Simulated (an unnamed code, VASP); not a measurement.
# Hf3N2 in two plane-wave programs, part 2 of 2

Wanted: the spread between two codes on one cell, functional and k mesh.

VASP 6.6.1 and the unnamed code.

So far: The structure; VASP: relaxation of cell and atoms, PBEsol.

### Step 3. The unnamed code: relaxation of cell and atoms, PBEsol

Level of this step: the unnamed code beside VASP: Kohn-Sham DFT, plane waves, PBEsol (unnamed code).

The unnamed code runs on its default PAW (the set named soft_2) files.

The same cell, functional, mesh and smearing now go to the unnamed code, which takes its cutoff from its data sets.

Contents of input.yaml:

```yaml
crystal:
  lattice:
    - [1.5994260774, 0.9234290763, 7.7548432223]
    - [-1.5994260774, 0.9234290763, 7.7548432223]
    - [0.0, -1.8468581527, 7.7548432223]
  atoms:
    - { symbol: Hf, position: [0.0, 0.0, 0.0] }
    - { symbol: Hf, position: [0.22058134, 0.22058134, 0.22058134] }
    - { symbol: Hf, position: [0.77941866, 0.77941866, 0.77941866] }
    - { symbol: "N", position: [0.38808447, 0.38808447, 0.38808447] }
    - { symbol: "N", position: [0.61191553, 0.61191553, 0.61191553] }
hamiltonian:
  xc: pbesol
  pseudopotentials: { kind: paw }
kpoints:
  mp_grid: { grid: [7, 7, 7] }
scf:
  occupations: { method: gaussian, width: 0.05 }
relax:
  f_tol: 0.01
  max_steps: 60
  cell: { stress_tol: 0.05 }
output:
  forces: true
  stress: true
```

The run is started by

```
$ dft run input.yaml --threads 4 --pin off --max-ram 9216MiB --backend cpu --events-out ev --progress --plain --runs-dir out
```

Numbers of over 12 decimals in the logs are rounded to 6 here.

What it wrote:

```text
basis.fft_grid_basis auto: the FFT boxes are laid along the combinations [[1, 0, -1], [0, 1, -1], [0, 0, 1]] of the cell's own vectors, 3.199, 3.199 and 7.972 Å long. The dense box has 24×24×54 points. Along the cell's own vectors, as sized, it would have 54×54×54, 5.06 times as many. Of the 12 symmetry operations that the crystal satisfies within crystal.symmetry.tolerance (time reversal apart; of a slab, those that [...]
Engine: dft, aarch64-unknown-linux-gnu
Pseudopotentials: kind: paw
Pseudopotential: Hf, paw, valence charge 26, recommended cutoff 420 eV (normal), Hf.paw
Pseudopotential: N, paw, valence charge 5, recommended cutoff 420 eV (normal), N.paw
Functional definition: PBEsol
  exchange = pbesol_x
  correlation = pbesol_c
Crystal: 5 atoms, lattice volume = 68.721 Å³
Basis set: ecut = 420 eV, 1351 PW (Γ), FFT grids on a1−a3, a2−a3, a3, exchange–correlation on 48×48×108 points (8 copies of the dense FFT grid, shifted against one another)
Bands: 53, of which v1, the nominal top of the filled ones, is band 44 counted from 1 (43 counted from 0)
Symmetry: 12 space group operations
Space group: R-3m (ITA 166), of the structure as read, at distance tolerance 4.1e-5 Å
k-points: 44 of 343
Non-local potential: Hf, projectors of the file, l = 0: 3, l = 1: 2, l = 2: 2, l = 3: 3
Non-local potential: N, projectors of the file, l = 0: 2, l = 1: 2, l = 2: 1
PAW form: soft (Blöchl's): semilocal exchange-correlation on the pseudo side does not see the compensation charge
PAW frozen core: Hf, regenerated for the run's functional, and the local potential with it (the file was generated under x = pbe(κ = 0.804, μ = 0.219515), c = pbe(β = 0.066725))
PAW frozen core: N, regenerated for the run's functional, and the local potential with it (the file was generated under x = pbe(κ = 0.804, μ = 0.219515), c = pbe(β = 0.066725))
PAW one-centre angular grid: Hf, 590 points (default); XC on 64 Gauss nodes
PAW one-centre angular grid: N, 110 points (default); XC on 64 Gauss nodes
Initial density: superposition of atomic densities (neutral atoms: chi_scale 0, normalization atom), corrected by the library's trained network
Initial wavefunctions: pseudopotential atomic-orbital guess
Functional: x = pbesol(κ = 0.804, μ = 0.123457), c = pbesol(β = 0.046)
SCF iter   1: F=—  HF=-47558.912473 eV  |F-HF|=—  |Δ(HF+E_count)|=         —  Δρ=1.07e-2  dr2=3.47e-1  ethr=1.77e-3  ⟨swp⟩=4.8  Hψ=6832  notcnv=0  defer=17
preconditioner: auto → Kerker (q_TF=auto, 2.843 Å⁻¹)  [metal: Δε(μ)=0.028 eV  Ē_g=17.836 eV  σ=0.050 eV  W_gap=0.30  n_scr=30 (ndim 8)  ℏωp=40.6 eV  f_vac=0.000  D(μ)=1.85/eV (n_scr^D=4)]
SCF iter   2: F=—  HF=-47558.883768 eV  |F-HF|=—  |Δ(HF+E_count)|=   2.87e-2  Δρ=4.73e-3  dr2=1.14e-1  ethr=3.94e-4  ⟨swp⟩=2.0  Hψ=2911  notcnv=0  defer=141
SCF iter   3: F=—  HF=-47558.872788 eV  |F-HF|=—  |Δ(HF+E_count)|=   1.10e-2  Δρ=1.88e-3  dr2=1.96e-2  ethr=1.30e-4  ⟨swp⟩=2.0  Hψ=2472  notcnv=0  defer=147
SCF iter   4: F=—  HF=-47558.870440 eV  |F-HF|=—  |Δ(HF+E_count)|=   2.35e-3  Δρ=1.05e-3  dr2=1.52e-3  ethr=2.23e-5  ⟨swp⟩=2.0  Hψ=3726  notcnv=0  defer=147
SCF iter   5: F=—  HF=-47558.869675 eV  |F-HF|=—  |Δ(HF+E_count)|=   7.65e-4  Δρ=6.11e-4  dr2=3.85e-4  ethr=1.72e-6  ⟨swp⟩=2.0  Hψ=3530  notcnv=0  defer=147
SCF iter   6: F=—  HF=-47558.869571 eV  |F-HF|=—  |Δ(HF+E_count)|=   1.05e-4  Δρ=2.04e-4  dr2=3.36e-5  ethr=4.37e-7  ⟨swp⟩=2.0  Hψ=3950  notcnv=0  defer=147
SCF iter   7: F=—  HF=-47558.869578 eV  |F-HF|=—  |Δ(HF+E_count)|=   7.20e-6  Δρ=8.08e-5  dr2=7.13e-6  ethr=3.82e-8  ⟨swp⟩=2.5  Hψ=4372  notcnv=0  defer=147
SCF iter   8: F=—  HF=-47558.869578 eV  |F-HF|=—  |Δ(HF+E_count)|=   3.25e-7  Δρ=4.11e-5  dr2=1.60e-6  ethr=8.11e-9  ⟨swp⟩=3.0  Hψ=4268  notcnv=0  defer=147
SCF iter   9: F=—  HF=-47558.869576 eV  |F-HF|=—  |Δ(HF+E_count)|=   2.35e-6  Δρ=2.19e-5  dr2=4.01e-7  ethr=1.82e-9  ⟨swp⟩=3.0  Hψ=4396  notcnv=0  defer=147
SCF iter  10: F=-47558.869575 eV  HF=-47558.869576 eV  |F-HF|=1.91e-8  |Δ(HF+E_count)|=   1.70e-7  Δρ=8.11e-6  dr2=3.29e-8  ethr=1.14e-10  ⟨swp⟩=4.1  Hψ=11269  notcnv=0
SCF 1 converged in 10 iterations: F = -47558.869575 eV  dr2 = 3.29e-8
  greatest PAW one-centre occupation: 0.998 electrons in one spin orbital (limit 2), on the Hf atom at site 2 (counted from 0), in its partial waves of l = 3
relax step   1: F+E_penalty+E_count = -47558.86957550 eV  Δ(F+E_penalty+E_count) = +0.000e0 eV  max|allowed force component| = 2.510e-1 eV/Å  Δτ_max = 0.0000 Å  P = -2.278 GPa  Ω = 68.721 Å³  (10 SCF iters, dr2 threshold 1.00e-7 eV, accepted)
[...]
relax step   2: F+E_penalty+E_count = -47558.86527567 eV  Δ(F+E_penalty+E_count) = +4.300e-3 eV  max|allowed force component| = 4.060e-1 eV/Å  Δτ_max = 0.0210 Å  P = +2.710 GPa  Ω = 67.136 Å³  energy of the carried Pulay correction = +3.499e-3 eV  (7 SCF iters, dr2 threshold 5.00e-7 eV, rejected (line search))
[...]
relax step   3: F+E_penalty+E_count = -47558.88227851 eV  Δ(F+E_penalty+E_count) = -1.270e-2 eV  max|allowed force component| = 1.287e-1 eV/Å  Δτ_max = 0.0104 Å  P = +0.123 GPa  Ω = 68.009 Å³  energy of the carried Pulay correction = +1.562e-3 eV  (12 SCF iters, accepted)
[...]
relax step   4: F+E_penalty+E_count = -47558.88426589 eV  Δ(F+E_penalty+E_count) = -1.987e-3 eV  max|allowed force component| = 4.417e-2 eV/Å  Δτ_max = 0.0065 Å  P = +0.298 GPa  Ω = 67.982 Å³  energy of the carried Pulay correction = +1.622e-3 eV  (7 SCF iters, dr2 threshold 5.00e-7 eV, accepted)
[...]
relax step   5: F+E_penalty+E_count = -47558.88437846 eV  Δ(F+E_penalty+E_count) = -1.126e-4 eV  max|allowed force component| = 2.854e-3 eV/Å  Δτ_max = 0.0031 Å  P = -0.023 GPa  Ω = 68.092 Å³  energy of the carried Pulay correction = +1.380e-3 eV  (7 SCF iters, dr2 threshold 4.25e-7 eV, accepted)
[...]
relax step   6: F+E_penalty+E_count = -47558.88439137 eV  Δ(F+E_penalty+E_count) = -1.291e-5 eV  max|allowed force component| = 2.388e-4 eV/Å  Δτ_max = 0.0002 Å  P = -0.000 GPa  Ω = 68.087 Å³  energy of the carried Pulay correction = +1.390e-3 eV  (5 SCF iters, dr2 threshold 8.83e-9 eV, accepted)
[...]
relax step   7: F+E_penalty+E_count = -47558.88304277 eV  Δ(F+E_penalty+E_count) = +1.349e-3 eV  max|allowed force component| = 5.027e-4 eV/Å  Δτ_max = 0.0000 Å  P = -0.023 GPa  Ω = 68.087 Å³  stress off target by 3.17e-2 GPa  SCF on the basis re-selected at this cell (its energy is not comparable with the rows above)  (6 SCF iters)
basis re-selected at this cell: Δ(F+E_penalty+E_count) = +1.349e-3 eV, ΔP = -0.022 GPa vs the last step (what re-selecting the basis moved, of the pressure what is left beyond the Pulay correction that the steps carried, after the strain that the cell walked since its last selection, with what the two solves' SCF thresholds leave and, on support functions, any second-order correction that the steps lacked; it is no m [...]
SCF converged after 6 iterations
Free energy (F): -47558.883043 eV
Harris-Foulkes:  -47558.883043 eV  (|F-HF|=5.82e-11)
Internal energy: -47558.879933 eV  (E = F + TS)
E sigma→0 (E₀):  -47558.881488 eV
Entropy (-TS):   -0.003110 eV (-0.622 meV/atom)
Fermi energy:    22.059201 eV
--- Per-component energies (eV) ---
  E_band       = 387.096643
  E_kinetic    = 1536.937420
  E_local      = -14612.525419  (includes V_loc(G=0)·N_el)
  E_nonlocal   = -3623.735461
  E_hartree    = 6910.487525
  E_xc         = -1015.456798
  E_vxc        = -954.530558  (∫ρ·V_xc dr)
  E_paw        = -20666.985200  (= ΣΔE_a)
  E_vpaw       = 4219.975476  (= ΣTr[D̂ρ^β])
  E_aug_tail   = 0.000183  (compensation charges beyond the density's cutoff)
  E_ewald      = -16091.411655
  E_core_change = 3.809472  (= ΣΔE_core)
  E_smearing   = -0.003110  (= −TS)
  E_closure    = -0.000000  (closes the sum)
  Σ components = -47558.883043   (vs F -47558.883043, Δ=0.00e0)
--- Forces (eV/Å), atoms counted from 1 ---
  atom   1  Hf     0.00000000     0.00000000     0.00000000
  atom   2  Hf    -0.00000000     0.00000000    -0.00050268
  atom   3  Hf     0.00000000    -0.00000000     0.00050268
  atom   4  N      0.00000000    -0.00000000     0.00034033
  atom   5  N     -0.00000000     0.00000000    -0.00034033
  max |Σ_I F_I| component: 4.63e-18 eV/Å
--- Stress (GPa, compression-positive) ---
       -0.018213       0.000000      -0.000000
        0.000000      -0.018213       0.000000
       -0.000000       0.000000      -0.031697
  P = ⅓ Tr σ = -0.0227 GPa (-0.227 kbar)
--- Relaxed structure (6 steps of the walk, 5 accepted, 1 SCFs on fresh bases) ---
  F+E_penalty+E_count = -47558.88304277 eV   max|allowed force component| = 5.027e-4 eV/Å   (the final SCF, on the basis selected at the relaxed cell)
  cell:  # Å, volume = 68.0871 Å³
    - [1.597632, 0.922393, 7.700537]
    - [-1.597632, 0.922393, 7.700537]
    - [0, -1.844786, 7.700537]
  atoms:
    - { symbol: Hf, position: [0, 0, 0] }
    - { symbol: Hf, position: [0.221200, 0.221200, 0.221200] }
    - { symbol: Hf, position: [0.778800, 0.778800, 0.778800] }
    - { symbol: N, position: [0.388935, 0.388935, 0.388935] }
    - { symbol: N, position: [0.611065, 0.611065, 0.611065] }
```

The job ended after 18 s (4 threads of Arm Neoverse V1, shared host; peak memory 0.49 GiB).

### Step 4. Differences

Known differences besides the PAW data sets themselves: both relaxations stop at a tolerance, which leaves soft axes loose, and VASP keeps its plane-wave basis; the data sets hold 88 valence electrons in the unnamed code (default PAW (the set named soft_2) files) and 22 in VASP; the cutoff is 420 eV in the unnamed code and 520 eV in VASP; the unnamed code makes its cores anew for this functional, VASP keeps those of its PBE data sets; the unnamed code adds a Pulay correction to the stress that steers its cell, VASP none. Total energies have different zeros and are not compared.

The two programs side by side:

```
                                         quantity  unnamed  VASP  difference
                                      volume (Å³)   68.09  67.66     +0.63 %
edge a after relaxation, in the typed setting (Å)   7.918  7.909     +0.11 %
```

The walks stopped with -0.02 GPa left in the unnamed code and 0.04 GPa in VASP; each walk ends within a tolerance, so the volume difference is uncertain by about these residues over the bulk modulus, most in soft cells.

### Step 5. Summary of results

| Item | Value |
| --- | --- |
| difference in volume (relaxation of cell and atoms, PBEsol) | 0.63 % |

What this shows: The difference in volume is 0.63 % (relaxation of cell and atoms, PBEsol), within the 1.2 % picked in this series as the mark of a large difference, as far as the stopping tolerances let one tell. How closely two codes agree says nothing of how well the functional describes the real material.

[Lines on the potential files, build, host, timing and source positions are cut from VASP's logs without a mark.]

[Logs are printed without paths, hosts, clocks, repeated set-up lines and the standing remarks that a program may print on its own settings, such as how far it seeks lower states.]

[Hosts, paths, dates, database ids (printed as entryN), source tags and the programs' standing remarks are cut or masked in the printed files.]
